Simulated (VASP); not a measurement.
# NbCo3 (Pm-3m) in VASP: single point with r2SCAN

Aim: the single point of NbCo3 with r2SCAN.

Program: VASP 6.6.1. These are calculated values, not measurements. Logs are shortened: lines on timing, memory, paths and dates and some standing lists are left out, and cuts for length are marked.

## 1. The crystal as given

It takes space group Pm-3m (No. 221, cubic). The conventional cell has a = 3.614 Å, b = 3.614 Å, c = 3.614 Å, α = 90.00°, β = 90.00°, γ = 90.00°. Nb (site symmetry m-3m) is surrounded by 12 Co at 2.56 Å. Co (site symmetry 4/mmm) has 4 Nb at 2.56 Å and 8 Co at 2.56 Å as nearest neighbours.

The cell comes from a database or a generator and needn't be the stable form of this composition.

## 2. Single point, r2SCAN, collinear spin, typed start

POSCAR reads:

```
NbCo3
1.0
    3.6144780000      0.0000000000      0.0000000000
    0.0000000000      3.6144780000      0.0000000000
    0.0000000000      0.0000000000      3.6144780000
Nb Co
1 3
Direct
    0.0000000000      0.0000000000      0.0000000000
    0.5000000000      0.5000000000      0.0000000000
    0.5000000000      0.0000000000      0.5000000000
    0.0000000000      0.5000000000      0.5000000000
```

INCAR.step1 reads:

```
SYSTEM = NbCo3
PREC = Accurate ; ENCUT = 520
ISMEAR = 1 ; SIGMA = 0.1
LREAL = .FALSE. ; LASPH = .TRUE.
NELM = 150 ; ISPIN = 2
MAGMOM = 0 1.8 1.8 1.8 ; LMAXMIX = 4
NBANDS = 32 ; GGA = PE
ALGO = Normal ; EDIFF = 1E-4
LWAVE = .TRUE. ; LCHARG = .FALSE.
```

INCAR.step2 reads:

```
SYSTEM = NbCo3
PREC = Accurate ; ENCUT = 520
EDIFF = 1E-6 ; ISMEAR = 1
SIGMA = 0.1 ; LREAL = .FALSE.
LASPH = .TRUE. ; NELM = 150
ALGO = Normal ; ISIF = 2
LWAVE = .FALSE. ; LCHARG = .TRUE.
ISPIN = 2 ; MAGMOM = 0 1.8 1.8 1.8
LORBIT = 11 ; LMAXMIX = 4
METAGGA = R2SCAN ; LMIXTAU = .TRUE.
LELF = .TRUE. ; LVHAR = .TRUE.
NBANDS = 32 ; ISTART = 1
```

KPOINTS reads:

```
regular mesh
0
G
  7 7 7
  0 0 0
```

Potentials or basis: VASP PAW PBE potentials, release 64 (Nb_sv, Co).

Started as:

```bash
> cat potpaw_PBE.64/Nb_sv/POTCAR potpaw_PBE.64/Co/POTCAR > POTCAR
> cp INCAR.step1 INCAR
> mpirun -np 1 vasp_std > vasp.out
> cp INCAR.step2 INCAR
> mpirun -np 1 vasp_std > vasp.out
```

OUTCAR:

```text
SYSTEM = NbCo3
   PREC = Accurate
   ENCUT = 520
   EDIFF = 1E-6
   ISMEAR = 1
   LREAL = .FALSE.
   LASPH = .TRUE.
   NELM = 150
   ISIF = 2
   ISPIN = 2
   LORBIT = 11
   METAGGA = R2SCAN
   ISTART = 1

 ion  position               nearest neighbor table
   1  0.000  0.000  0.000-   2 2.56   3 2.56   4 2.56   3 2.56   4 2.56   2 2.56   4 2.56   4 2.56
                             2 2.56   3 2.56   3 2.56   2 2.56
   2  0.500  0.500  0.000-   1 2.56   3 2.56   4 2.56   3 2.56   4 2.56   1 2.56   3 2.56   3 2.56
                             1 2.56   4 2.56   4 2.56   1 2.56
   3  0.500  0.000  0.500-   1 2.56   2 2.56   4 2.56   1 2.56   2 2.56   2 2.56   4 2.56   2 2.56
                             1 2.56   4 2.56   1 2.56   4 2.56
   4  0.000  0.500  0.500-   1 2.56   2 2.56   3 2.56   1 2.56   2 2.56   1 2.56   3 2.56   1 2.56
                             2 2.56   3 2.56   2 2.56   3 2.56

  LATTYP: Found a simple cubic cell.
 ALAT       =     3.6144780000

  Lattice vectors:

 A1 = (   3.6144780000,   0.0000000000,   0.0000000000)
 A2 = (   0.0000000000,   3.6144780000,   0.0000000000)
 A3 = (   0.0000000000,   0.0000000000,   3.6144780000)

Analysis of symmetry for initial positions (statically):
=====================================================================
 Subroutine PRICEL returns:
 Original cell was already a primitive cell.

 Routine SETGRP: Setting up the symmetry group for a
 simple cubic supercell.

 Subroutine GETGRP returns: Found 48 space group operations
 (whereof 48 operations were pure point group operations)
 out of a pool of 48 trial point group operations.

The static configuration has the point symmetry O_h .

Analysis of symmetry for dynamics (positions and initial velocities):
=====================================================================
 Subroutine PRICEL returns:
 Original cell was already a primitive cell.

 Routine SETGRP: Setting up the symmetry group for a
 simple cubic supercell.

 Subroutine GETGRP returns: Found 48 space group operations
 (whereof 48 operations were pure point group operations)
 out of a pool of 48 trial point group operations.

The dynamic configuration has the point symmetry O_h .

Analysis of structural, dynamic, and magnetic symmetry:
=====================================================================
 Subroutine PRICEL returns:
 Original cell was already a primitive cell.

 Routine SETGRP: Setting up the symmetry group for a
 simple cubic supercell.

 Subroutine GETGRP returns: Found 48 space group operations
 (whereof 48 operations were pure point group operations)
 out of a pool of 48 trial point group operations.

The overall configuration has the point symmetry O_h .

 Subroutine INISYM returns: Found 48 space group operations
 (whereof 48 operations are pure point group operations),
 and found     1 'primitive' translations

----------------------------------------------------------------------------------------

                                     Primitive cell

  volume of cell :      47.2212

  direct lattice vectors                    reciprocal lattice vectors
     3.614478000  0.000000000  0.000000000     0.276665123  0.000000000  0.000000000
     0.000000000  3.614478000  0.000000000     0.000000000  0.276665123  0.000000000
     0.000000000  0.000000000  3.614478000     0.000000000  0.000000000  0.276665123

  length of vectors
     3.614478000  3.614478000  3.614478000     0.276665123  0.276665123  0.276665123

  position of ions in fractional coordinates (direct lattice)
     0.000000000  0.000000000  0.000000000
     0.500000000  0.500000000  0.000000000
     0.500000000  0.000000000  0.500000000
     0.000000000  0.500000000  0.500000000

  ion indices of the primitive-cell ions
   primitive index   ion index
                 1           1
                 2           2
                 3           3
                 4           4

----------------------------------------------------------------------------------------

 KPOINTS: regular mesh

Automatic generation of k-mesh.
 Grid dimensions read from file:
 generate k-points for:    7    7    7

 Generating k-lattice:

  Cartesian coordinates                     Fractional coordinates (reciprocal lattice)
     0.039523589  0.000000000  0.000000000     0.142857143  0.000000000  0.000000000
     0.000000000  0.039523589  0.000000000     0.000000000  0.142857143  0.000000000
     0.000000000  0.000000000  0.039523589     0.000000000  0.000000000  0.142857143

  Length of vectors
     0.039523589  0.039523589  0.039523589

  Shift w.r.t. Gamma in fractional coordinates (k-lattice)
     0.000000000  0.000000000  0.000000000

 Subroutine IBZKPT returns following result:
 ===========================================

 Found     20 irreducible k-points:

 Following reciprocal coordinates:
            Coordinates               Weight
  0.000000  0.000000  0.000000      1.000000
  0.142857  0.000000  0.000000      6.000000
  0.285714  0.000000  0.000000      6.000000
  0.428571  0.000000  0.000000      6.000000
  0.142857  0.142857  0.000000     12.000000
  0.285714  0.142857  0.000000     24.000000
[... 12 lines left out ...]
  0.428571  0.428571  0.285714     24.000000
  0.428571  0.428571  0.428571      8.000000
   k-points           NKPTS =     20   k-points in BZ     NKDIM =     20   number of bands    NBANDS=     32
   number of dos      NEDOS =    301   number of ions     NIONS =      4
   total plane-waves  NPLWV =  21952
   dimension x,y,z NGX =    28 NGY =   28 NGZ =   28
   dimension x,y,z NGXF=    56 NGYF=   56 NGZF=   56
   ions per type =               1   3
   NGX,Y,Z   is equivalent  to a cutoff of  12.88, 12.88, 12.88 a.u.
   NGXF,Y,Z  is equivalent  to a cutoff of  25.76, 25.76, 25.76 a.u.
 SYSTEM =  NbCo3
   PREC   = accura    normal or accurate (medium, high low for compatibility)
   ISTART =      1    job   : 0-new  1-cont  2-samecut
   ICHARG =      0    charge: 1-file 2-atom 10-const
   ISPIN  =      2    spin polarized calculation?
   LNONCOLLINEAR =      F non collinear calculations
   LSORBIT =      F    spin-orbit coupling
   LASPH  =      T    aspherical Exc in radial PAW
   ENCUT  =  520.0 eV  38.22 Ry    6.18 a.u.   6.72  6.72  6.72*2*pi/ulx,y,z
   NELM   =    150;   NELMIN=  2; NELMDL=  0     # of ELM steps
   EDIFF  = 0.1E-05   stopping-criterion for ELM
   LREAL  =      F    real-space projection
   EDIFFG = 0.1E-04   stopping-criterion for IOM
   NSW    =      0    number of steps for IOM
   IBRION =     -1    ionic relax: 0-MD 1-quasi-New 2-CG
   NFREE  =      0    steps in history (QN), initial steepest desc. (CG)
   ISIF   =      2    stress and relaxation
   ISYM   =      2    0-nonsym 1-usesym 2-fastsym
   POTIM  = 0.5000    time-step for ionic-motion
   TEBEG  =    0.0;   TEEND  =   0.0 temperature during run
   PSTRESS=    0.0 pullay stress
   NELECT =      40.0000    total number of electrons
   NUPDOWN=      -1.0000    fix difference up-down
   EMIN   =  10.00;   EMAX   =-10.00  energy-range for DOS
   EFERMI =   0.00;   METHOD = LEGACY
   ISMEAR =     1;   SIGMA  =   0.10  broadening in eV -4-tet -1-fermi 0-gaus
   EFERMI_NEDOS =   21; number of points for ismear=-14 and -15
   IALGO  =     38    algorithm
   IMIX   =      4    mixing-type and parameters
     AMIX     =   0.40;   BMIX     =  1.00
     AMIX_MAG =   1.60;   BMIX_MAG =  1.00
  volume/ion in A,a.u.               =      11.81        79.67
  Fermi-wavevector in a.u.,A,eV,Ry     =   1.548992  2.927171 32.645505  2.399377
  Thomas-Fermi vector in A             =   2.653863
   LORBIT       =     11    0 simple, 1 ext, 2 COOP (PROOUT), +10 PAW based schemes
   METAGGA = R2SCAN    functional components
   LHFCALC =     F    Hartree Fock is set to
   AEXX    =    0.0000 exact exchange contribution
   IVDW    =     0    specifies the selected vdW correction
   LEPSILON=     F    determine dielectric tensor
   LRPA    =     F    only Hartree local field effects (RPA)
 spin polarized calculation
 Methfessel and Paxton  Order N= 1 SIGMA  =   0.10
  energy-cutoff  :      520.00
  volume of cell :       47.22
 maximum number of plane-waves:      1309
 NGX is ok and might be reduce to    28
   NGX = 13   NGY = 13   NGZ = 13

 number of electron      40.0000030 magnetization       0.0035064

 number of electron      40.0000030 magnetization      -0.0001021

 Free energy of the ion-electron system (eV)
  ---------------------------------------------------
  ext. energy  EPLUGINS =         0.00000000
  ---------------------------------------------------
  free energy    TOTEN  =       -64.49882647 eV

  energy without entropy =      -64.50104076  energy(sigma->0) =      -64.49956457

 E-fermi :  11.4018     XC(G=0): -14.7036

 val. band max:       11.3471183079   @ k =   0.2857   0.0000   0.0000
 cond. band min:      11.4095131153   @ k =   0.1429   0.1429   0.0000
 fundamental gap:      0.0623948073
 Fermi energy:        11.4017767246

 spin component 1

 k-point     1 :       0.0000    0.0000    0.0000
  band No.  band energies     occupation
      1     -45.3398      1.00000
      2     -20.6850      1.00000
      3     -20.6850      1.00000
      4     -20.6850      1.00000
      5       2.8112      1.00000
      6       5.9731      1.00000
[... 24 lines left out ...]
     31      24.1524      0.00000
     32      24.1524      0.00000

 k-point     2 :       0.1429    0.0000    0.0000
  band No.  band energies     occupation
      1     -45.3381      1.00000
      2     -20.7127      1.00000
      3     -20.6859      1.00000
      4     -20.6859      1.00000
      5       3.1139      1.00000
      6       6.1504      1.00000
[... 24 lines left out ...]
     31      24.4577      0.00000
     32      24.4577      0.00000
[... 593 lines left out ...]
     31      22.1019      0.00000
     32      23.7347      0.00000

 k-point    20 :       0.4286    0.4286    0.4286
  band No.  band energies     occupation
      1     -45.3212      1.00000
      2     -20.7786      1.00000
      3     -20.7746      1.00000
      4     -20.7746      1.00000
      5       6.2074      1.00000
      6       6.3195      1.00000
[... 24 lines left out ...]
     31      21.5888      0.00000
     32      22.3837      0.00000
 Fermi energy:        11.4017767246

 spin component 2

 k-point     1 :       0.0000    0.0000    0.0000
  band No.  band energies     occupation
      1     -45.3399      1.00000
      2     -20.6851      1.00000
      3     -20.6851      1.00000
      4     -20.6851      1.00000
      5       2.8112      1.00000
      6       5.9730      1.00000
[... 24 lines left out ...]
     31      24.1524      0.00000
     32      24.1524      0.00000

 k-point     2 :       0.1429    0.0000    0.0000
  band No.  band energies     occupation
      1     -45.3381      1.00000
      2     -20.7127      1.00000
      3     -20.6859      1.00000
      4     -20.6859      1.00000
      5       3.1139      1.00000
      6       6.1504      1.00000
[... 24 lines left out ...]
     31      24.4576      0.00000
     32      24.4576      0.00000
[... 593 lines left out ...]
     31      22.1018      0.00000
     32      23.7347      0.00000

 k-point    20 :       0.4286    0.4286    0.4286
  band No.  band energies     occupation
      1     -45.3213      1.00000
      2     -20.7786      1.00000
      3     -20.7746      1.00000
      4     -20.7746      1.00000
      5       6.2074      1.00000
      6       6.3194      1.00000
[... 24 lines left out ...]
     31      21.5888      0.00000
     32      22.3837      0.00000

------------------------ aborting loop because EDIFF is reached ----------------------------------------

  FORCE on cell =-STRESS in cart. coord.  units (eV):
  Direction    XX          YY          ZZ          XY          YZ          ZX
  --------------------------------------------------------------------------------------
  -------------------------------------------------------------------------------------
  Total       -0.8173284     -0.8173284     -0.8173284      0.0000000     -0.0000000      0.0000000
  in kB      -27.7313122    -27.7313122    -27.7313122      0.0000000     -0.0000000      0.0000000
  external PRESSURE =     -27.7313122 kB  Pullay stress =       0.0000000 kB

 VOLUME and BASIS-vectors are now :
 -----------------------------------------------------------------------------
  energy-cutoff  :      520.00
  volume of cell :       47.22
      direct lattice vectors                 reciprocal lattice vectors
     3.614478000  0.000000000  0.000000000     0.276665123  0.000000000  0.000000000
     0.000000000  3.614478000  0.000000000     0.000000000  0.276665123  0.000000000
     0.000000000  0.000000000  3.614478000     0.000000000  0.000000000  0.276665123

 POSITION                                       TOTAL-FORCE (eV/Angst)
 -----------------------------------------------------------------------------------
      0.00000      0.00000      0.00000         0.000000      0.000000      0.000000
      1.80724      1.80724      0.00000         0.000000      0.000000      0.000000
      1.80724      0.00000      1.80724         0.000000      0.000000      0.000000
      0.00000      1.80724      1.80724         0.000000      0.000000      0.000000
 -----------------------------------------------------------------------------------
    total drift:                                0.000000      0.000000      0.000000

  FREE ENERGIE OF THE ION-ELECTRON SYSTEM (eV)
  ---------------------------------------------------
  free  energy   TOTEN  =       -64.4988264725 eV

  energy  without entropy=      -64.5010407561  energy(sigma->0) =      -64.49956457

 total charge

# of ion       s       p       d       tot
------------------------------------------
    1        2.245   6.049   2.389  10.682
    2        0.536   0.569   7.353   8.458
    3        0.536   0.569   7.353   8.458
    4        0.536   0.569   7.353   8.458
--------------------------------------------------
tot          3.852   7.756  24.447  36.055

 magnetization (x)

# of ion       s       p       d       tot
------------------------------------------
    1       -0.000   0.000  -0.000  -0.000
    2        0.000   0.000  -0.000  -0.000
    3        0.000   0.000  -0.000  -0.000
    4        0.000   0.000  -0.000  -0.000
--------------------------------------------------
tot          0.000   0.000  -0.000  -0.000
```

Wall time 3.2 min (1 thread of Intel Xeon Platinum 8488C (Sapphire Rapids), shared host); peak memory 0.21 GiB.

Results:

- Free energy: -64.4988 eV
- Pressure: -2.8 GPa
- Band gap on the k mesh: none (metal or under the smearing width)
- Net moment: 0.00 μB per cell
- Valence electrons inside the program's atomic spheres: Nb 10.68; Co 8.46

Caveat: the starting moments collapsed, and a magnetic state may lie lower; the PAW data sets were made with another functional, which shifts forces and pressure a little.
